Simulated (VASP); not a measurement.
YTl: equation of state with PBE

Crystal: YTl.

```xyz
2
Lattice="3.7510 0.0000 0.0000 0.0000 3.7510 0.0000 0.0000 0.0000 3.7510" Properties=species:S:1:pos:R:3 pbc="T T T"
Tl    0.0000    0.0000    0.0000
Y     1.8755    1.8755    1.8755
```

| Property | Result |
| --- | --- |
| Program | VASP 6.6.1 |
| Task | equation of state |
| Functional | PBE |
| Potentials or basis | VASP PAW PBE potentials, release 64 (Tl_d, Y_sv) |
| Cutoff | 520 eV |
| k mesh | 7 × 7 × 7 |
| Occupations | fermi-dirac, width 0.05 eV |
| Spin | no spin polarisation |

```
Equilibrium volume                      : 27.48 Å³/atom
Bulk modulus                            : 53 GPa
Pressure derivative of the bulk modulus : 4.6
```

Energy against volume, from the lowest point:
| volume (Å³/atom) | energy (meV/atom) |
| --- | --- |
| 24.805 | 52.74 |
| 25.333 | 32.69 |
| 25.861 | 17.90 |
| 26.388 | 7.86 |
| 26.916 | 2.02 |
| 27.444 | 0.00 |
| 27.972 | 1.39 |

All runs of the series together: 4.1 min on 1 thread of AMD EPYC 7R43 64-Core Processor (Zen 3), with other jobs on the host.

The run has no spin-orbit coupling, so splittings on Tl are missing. PBE usually gives volumes a little too large and moduli too small.
